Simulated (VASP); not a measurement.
ZnO (wurtzite): the lattice constant c from VASP (plane waves, PAW) at several levels of theory. Static lattice.  The measured value, taken at 4 K, holds zero-point effects that the static calculation lacks; thermal expansion is negligible there.

```tsv
level	lattice constant c (Å)	error against measurement
LDA	5.167	-0.7 %
PBE	5.309	+2.0 %
PBEsol	5.227	+0.4 %
RPBE	5.365	+3.1 %
AM05	5.238	+0.7 %
PBE-D3(BJ)	5.274	+1.3 %
PBE-D4	5.261	+1.1 %
optB88-vdW	5.289	+1.6 %
rev-vdW-DF2	5.269	+1.2 %
revTPSS	5.235	+0.6 %
SCAN	5.213	+0.2 %
r2SCAN	5.219	+0.3 %
r2SCAN+rVV10	5.204	-0.0 %
```

Measured: 5.204 Å at 4 K (as given by arXiv:1206.3780).

The cell of the LDA run:

```
ZnO
1.0
    1.59855    -2.76877     0.00000
    1.59855     2.76877     0.00000
    0.00000     0.00000     5.16684
Zn O
2 2
Direct
  0.66667   0.33333   0.50177
  0.33333   0.66667   0.00177
  0.66667   0.33333   0.88023
  0.33333   0.66667   0.38023
```

Only levels that ran to the end are used. Left out are those held back, those with too coarse a band path, GW runs whose mesh misses a band edge, hybrids' fits of cells that aren't cubic and levels without matching references; a question may draw on a part of the rest.

The compound is ZnO in the wurtzite structure.
